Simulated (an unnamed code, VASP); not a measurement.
# Te2Mo in two plane-wave programs

Aim: how closely do two programs agree when they are given the same cell, functional and k mesh? The cell is taken from a series of VASP runs on this material, whose earlier steps may have relaxed, scaled or displaced it; both programs get it as it stands.

Program: the unnamed code. Level of theory: plane waves, with VASP 6.6.1 beside it; relaxation of cell and atoms at PBEsol. Results are calculated unless marked as measured.

### 1. The starting structure

It takes space group P6_3/mmc (No. 194, hexagonal). Conventional cell: a = 3.495 Å, b = 3.495 Å, c = 13.996 Å, α = 90.00°, β = 90.00°, γ = 120.00°. Nearest to Te lie 3 Mo at 2.71 Å. Nearest to Mo lie 6 Te at 2.71 Å. Farther neighbours and most contacts between anions are not listed.

### 2. VASP: relaxation of cell and atoms, PBEsol

The relaxed volume is the usual yardstick between codes: its relative difference is about their pressure difference at one cell divided by the bulk modulus.

Lines of VASP's logs that name or quote its potential files are left out.

File INCAR:

```
SYSTEM = Te2Mo
PREC = Accurate
ENCUT = 450
EDIFF = 1E-06
NELM = 100
ISMEAR = 0
SIGMA = 0.03
LREAL = .FALSE.
ALGO = Normal
GGA = PS
NBANDS = 32
LORBIT = 11
LWAVE = .FALSE.
LCHARG = .FALSE.
KPAR = 4
IBRION = 2
NSW = 50
ISIF = 3
EDIFFG = -0.004
```

File POSCAR:

```
Te2Mo
1.0
    3.4946495174      0.0000000000      0.0000000000
   -1.7473247587      3.0264552594      0.0000000000
    0.0000000000      0.0000000000     13.9955059590
Te Mo
4 2
Direct
    0.6666666667      0.3333333333      0.3791324359
    0.3333333333      0.6666666667      0.8791324359
    0.6666666667      0.3333333333      0.1208675641
    0.3333333333      0.6666666667      0.6208675641
    0.6666666667      0.3333333333      0.7500000000
    0.3333333333      0.6666666667      0.2500000000
```

File KPOINTS:

```
Automatic mesh
0
Gamma
8 8 2
0 0 0
```

Potentials, in the order of the species: Te and Mo_sv (PBE family, release 64).

The run is started by

```
$ mpirun -np 4 vasp_std
```

Numbers of over 12 decimals in the logs are rounded to 6 here.

The log of the run:

```text
[banner, memory and clock lines left out]
running    4 mpi-ranks, on    1 nodes
 distrk:  each k-point on    1 cores,    4 groups
 distr:  one band on    1 cores,    1 groups

 POSCAR found type information on POSCAR TeMo
 POSCAR found :  2 types and       6 ions
|                                                                             |
|               ----> ADVICE to this user running VASP <----                  |
|                                                                             |
|     You enforced a specific xc type in the INCAR file but a different       |
|     [... a line on the potential file left out ...]
|     I HOPE YOU KNOW WHAT YOU ARE DOING!                                     |
|                                                                             |

 LDA part: xc-table for (Slater+PW92), standard interpolation
 POSCAR, INCAR and KPOINTS ok, starting setup
 FFT: planning ... GRIDC
 FFT: planning ... GRID_SOFT
 FFT: planning ... GRID
 WAVECAR not read
 entering main loop
       N       E                     dE             d eps       ncg     rms          rms(c)
DAV:   1     0.365687640762E+03    0.36569E+03   -0.25369E+04  1544   0.130E+03
DAV:   2    -0.189392236544E+02   -0.38463E+03   -0.37530E+03  1608   0.323E+02
DAV:   3    -0.403316838045E+02   -0.21392E+02   -0.21133E+02  1624   0.639E+01
DAV:   4    -0.408458550624E+02   -0.51417E+00   -0.51271E+00  1536   0.100E+01
DAV:   5    -0.408613066627E+02   -0.15452E-01   -0.15440E-01  1712   0.173E+00    0.233E+01
DAV:   6    -0.399167180932E+02    0.94459E+00   -0.85319E+00  1440   0.148E+01    0.889E+00
DAV:   7    -0.398301255568E+02    0.86593E-01   -0.77005E+00  1408   0.116E+01    0.644E+00
DAV:   8    -0.393948840285E+02    0.43524E+00   -0.16235E+00  1520   0.596E+00    0.318E+00
DAV:   9    -0.393940765069E+02    0.80752E-03   -0.23893E-01  1664   0.221E+00    0.127E+00
DAV:  10    -0.393870176863E+02    0.70588E-02   -0.46912E-02  1504   0.115E+00    0.339E-01
DAV:  11    -0.393871582638E+02   -0.14058E-03   -0.26716E-03  1632   0.254E-01    0.254E-01
DAV:  12    -0.393870838643E+02    0.74399E-04   -0.30398E-04  1528   0.826E-02    0.172E-01
DAV:  13    -0.393870408689E+02    0.42995E-04   -0.12967E-04  1600   0.599E-02    0.812E-02
DAV:  14    -0.393870395180E+02    0.13509E-05   -0.96937E-06  1464   0.127E-02    0.553E-02
DAV:  15    -0.393870381709E+02    0.13470E-05   -0.13354E-06   952   0.604E-03    0.301E-02
DAV:  16    -0.393870369219E+02    0.12490E-05   -0.26618E-06  1064   0.743E-03    0.131E-02
DAV:  17    -0.393870366979E+02    0.22397E-06   -0.44036E-07   784   0.327E-03
   1 F= -.39387037E+02 E0= -.39387037E+02  d E =-.393870E+02
 curvature:   0.00 expect dE= 0.000E+00 dE for cont linesearch  0.000E+00
 trial: gam= 0.00000 g(F)=  0.462E-07 g(S)=  0.183E-04 ort = 0.000E+00 (trialstep = 0.100E+01)
 search vector abs. value=  0.183E-04
 bond charge predicted
       N       E                     dE             d eps       ncg     rms          rms(c)
DAV:   1    -0.393872744840E+02   -0.23756E-03   -0.53602E-03  1376   0.539E-01    0.146E-01
DAV:   2    -0.393871418742E+02    0.13261E-03   -0.22528E-03  1448   0.258E-01    0.723E-02
DAV:   3    -0.393870405113E+02    0.10136E-03   -0.73096E-04  1464   0.109E-01    0.502E-02
DAV:   4    -0.393870347950E+02    0.57163E-05   -0.40104E-05  1328   0.316E-02    0.144E-02
DAV:   5    -0.393870316850E+02    0.31101E-05   -0.23739E-05  1496   0.266E-02    0.108E-02
DAV:   6    -0.393870325785E+02   -0.89356E-06   -0.28073E-06  1048   0.734E-03
   2 F= -.39387033E+02 E0= -.39387033E+02  d E =0.411940E-05
 trial-energy change:    0.000004  1 .order    0.000000   -0.000018    0.000019
 step:   0.3488(harm=  0.4970)  dis= 0.00001  next Energy=   -39.387040 (dE=-0.303E-05)
 bond charge predicted
       N       E                     dE             d eps       ncg     rms          rms(c)
DAV:   1    -0.393871441482E+02   -0.11246E-03   -0.23214E-03  1344   0.354E-01    0.944E-02
DAV:   2    -0.393870896333E+02    0.54515E-04   -0.94893E-04  1440   0.168E-01    0.464E-02
DAV:   3    -0.393870461217E+02    0.43512E-04   -0.30607E-04  1440   0.708E-02    0.330E-02
DAV:   4    -0.393870432114E+02    0.29103E-05   -0.16766E-05  1232   0.204E-02    0.959E-03
DAV:   5    -0.393870410945E+02    0.21169E-05   -0.10419E-05  1400   0.178E-02    0.689E-03
DAV:   6    -0.393870400868E+02    0.10076E-05   -0.10737E-06   680   0.492E-03    0.965E-04
DAV:   7    -0.393870399624E+02    0.12448E-06   -0.19564E-07   688   0.265E-03
   3 F= -.39387040E+02 E0= -.39387040E+02  d E =-.326443E-05
 curvature:  -0.23 expect dE=-0.529E-06 dE for cont linesearch -0.653E-08
 trial: gam= 0.08756 g(F)=  0.109E-05 g(S)=  0.125E-05 ort = 0.726E-06 (trialstep = 0.870E+00)
 search vector abs. value=  0.260E-05
 reached required accuracy - stopping structural energy minimisation
```

Hardware: 4 MPI ranks of Intel Xeon Platinum 8259CL at 2.50GHz (Skylake/Cascade Lake), shared host.

OUTCAR, selected parts (step 2):

```text
ion  position               nearest neighbor table
   1  0.667  0.333  0.379-   6 2.71   6 2.71   6 2.71   3 3.61
   2  0.333  0.667  0.879-   5 2.71   5 2.71   5 2.71   4 3.61
   3  0.667  0.333  0.121-   6 2.71   6 2.71   6 2.71   1 3.61
   4  0.333  0.667  0.621-   5 2.71   5 2.71   5 2.71   2 3.61
   5  0.667  0.333  0.750-   2 2.71   4 2.71   2 2.71   4 2.71   2 2.71   4 2.71
   6  0.333  0.667  0.250-   1 2.71   3 2.71   1 2.71   3 2.71   1 2.71   3 2.71

  LATTYP: Found a hexagonal cell.
 ALAT       =     3.4946495174
 C/A-ratio  =     4.0048382218

 Subroutine GETGRP returns: Found 24 space group operations
 (whereof 12 operations were pure point group operations)

The static configuration has the point symmetry D_3d.
 The point group associated with its full space group is D_6h.

 Found     20 irreducible k-points:

   k-points           NKPTS =     20   k-points in BZ     NKDIM =     20   number of bands    NBANDS=     32

   dimension x,y,z NGX =    24 NGY =   24 NGZ =   98
   dimension x,y,z NGXF=    48 NGYF=   48 NGZF=  196

   ENCUT  =  450.0 eV  33.07 Ry    5.75 a.u.   6.04  6.04 24.21*2*pi/ulx,y,z

   NELECT =      52.0000    total number of electrons

 k-points in reciprocal lattice and weights: Automatic mesh
   0.00000000  0.00000000  0.00000000       0.008
   0.12500000  0.00000000  0.00000000       0.047
   0.25000000  0.00000000  0.00000000       0.047
   0.37500000  0.00000000  0.00000000       0.047
   0.50000000  0.00000000  0.00000000       0.023
   0.12500000  0.12500000  0.00000000       0.047
   0.25000000  0.12500000  0.00000000       0.094
   0.37500000  0.12500000  0.00000000       0.094
   0.25000000  0.25000000  0.00000000       0.047
[...]
0.25000000  0.25000000  0.50000000       0.047
   0.37500000  0.25000000  0.50000000       0.047

 average (electrostatic) potential at core
       1 -85.8808       2 -85.8808       3 -85.8808       4 -85.8808       5 -73.1188
       6 -73.1188

 E-fermi :   8.4342

 k-point     1 :       0.0000    0.0000    0.0000
  band No.  band energies     occupation
    ...
     22       7.1407      2.00000
     23       7.1743      2.00000
     24       7.1743      2.00000
     25       7.7885      2.00000
     26       8.1306      2.00000
     27      11.1576      0.00000
     28      11.1576      0.00000
     29      11.2893      0.00000
     30      11.2893      0.00000
     31      11.3906      0.00000
    ...

 k-point     2 :       0.1250    0.0000    0.0000
  band No.  band energies     occupation
    ...
     22       6.9016      2.00000
     23       7.0777      2.00000
     24       7.0872      2.00000
     25       7.9038      2.00000
     26       8.0411      2.00000
     27      10.4659      0.00000
     28      10.5410      0.00000
     29      10.5568      0.00000
     30      10.6034      0.00000
     31      10.8982      0.00000
    ...

 k-point     3 :       0.2500    0.0000    0.0000
  band No.  band energies     occupation
    ...
     22       6.9805      2.00000
     23       7.0243      2.00000
     24       7.0565      2.00000
     25       7.2364      2.00000
     26       7.3257      2.00000
     27       9.3414      0.00000
     28       9.9296      0.00000
     29      10.0905      0.00000
     30      10.1185      0.00000
     31      10.4068      0.00000
    ...

  Total       -0.0049727     -0.0049727      0.0102731      0.0000000      0.0000000      0.0000000
  in kB       -0.0538367     -0.0538367      0.1112204      0.0000000      0.0000000      0.0000000
  external PRESSURE =       0.0011823 kB  Pullay stress =       0.0000000 kB

  energy-cutoff  :      450.00
  volume of cell :      147.99
      direct lattice vectors                 reciprocal lattice vectors
     3.494345089 -0.000000000  0.000000000     0.286176658  0.165224171  0.000000000
    -1.747172544  3.026191617 -0.000000000     0.000000000  0.330448341 -0.000000000
    -0.000000000  0.000000000 13.994777244     0.000000000  0.000000000  0.071455228

 POSITION                                       TOTAL-FORCE (eV/Angst)
 -----------------------------------------------------------------------------------
      1.74717      1.00873      5.30587        -0.000000      0.000000      0.002371
     -0.00000      2.01746     12.30325         0.000000     -0.000000      0.002371
      1.74717      1.00873      1.69152         0.000000      0.000000     -0.002371
     -0.00000      2.01746      8.68891         0.000000     -0.000000     -0.002371
      1.74717      1.00873     10.49608        -0.000000      0.000000      0.000000
     -0.00000      2.01746      3.49869        -0.000000     -0.000000      0.000000
 -----------------------------------------------------------------------------------
    total drift:                                0.000000     -0.000000      0.000000

  FREE ENERGIE OF THE ION-ELECTRON SYSTEM (eV)
  ---------------------------------------------------
  free  energy   TOTEN  =       -39.3870399624 eV

  energy  without entropy=      -39.3870399624  energy(sigma->0) =      -39.38703996

 reached required accuracy - stopping structural energy minimisation

 total charge
# of ion       s       p       d       tot
------------------------------------------
    1        1.386   1.974   0.066   3.426
    2        1.386   1.974   0.066   3.426
    3        1.386   1.974   0.066   3.426
    4        1.386   1.974   0.066   3.426
    5        2.259   6.149   4.006  12.414
    6        2.259   6.149   4.006  12.414
--------------------------------------------------
tot         10.063  20.194   8.277  38.534

[... 3 further parts left out ...]
```

CONTCAR:

```
Te2Mo
   1.00000000000000
     3.4943450888872141   -0.0000000000000000    0.0000000000000000
    -1.7471725444436070    3.0261916165742888   -0.0000000000000000
    -0.0000000000000000    0.0000000000000000   13.9947772437697164
  Te              Mo
     4     2
Direct
     0.6666666667000030    0.3333333332999970    0.3791318476882493
     0.3333333332999970    0.6666666667000030    0.8791318476882493
     0.6666666667000030    0.3333333332999970    0.1208681523117507
     0.3333333332999970    0.6666666667000030    0.6208681523117507
     0.6666666667000030    0.3333333332999970    0.7500000000000000
     0.3333333332999970    0.6666666667000030    0.2500000000000000
```

This run has no spin polarisation, so a moment on Mo, if there is one, isn't seen. LASPH is off, so gradient terms of the non-spherical density inside the spheres are left out; for open d or f shells this can shift gaps and moments.

(Continued in part 2 of 2.)

[Lines on the potential files, build, host, timing and source positions are cut from VASP's logs without a mark.]

[Logs are printed without paths, hosts, clocks, repeated set-up lines and the standing remarks that a program may print on its own settings, such as how far it seeks lower states.]

[Hosts, paths, dates, database ids (printed as entryN), source tags and the programs' standing remarks are cut or masked in the printed files.]
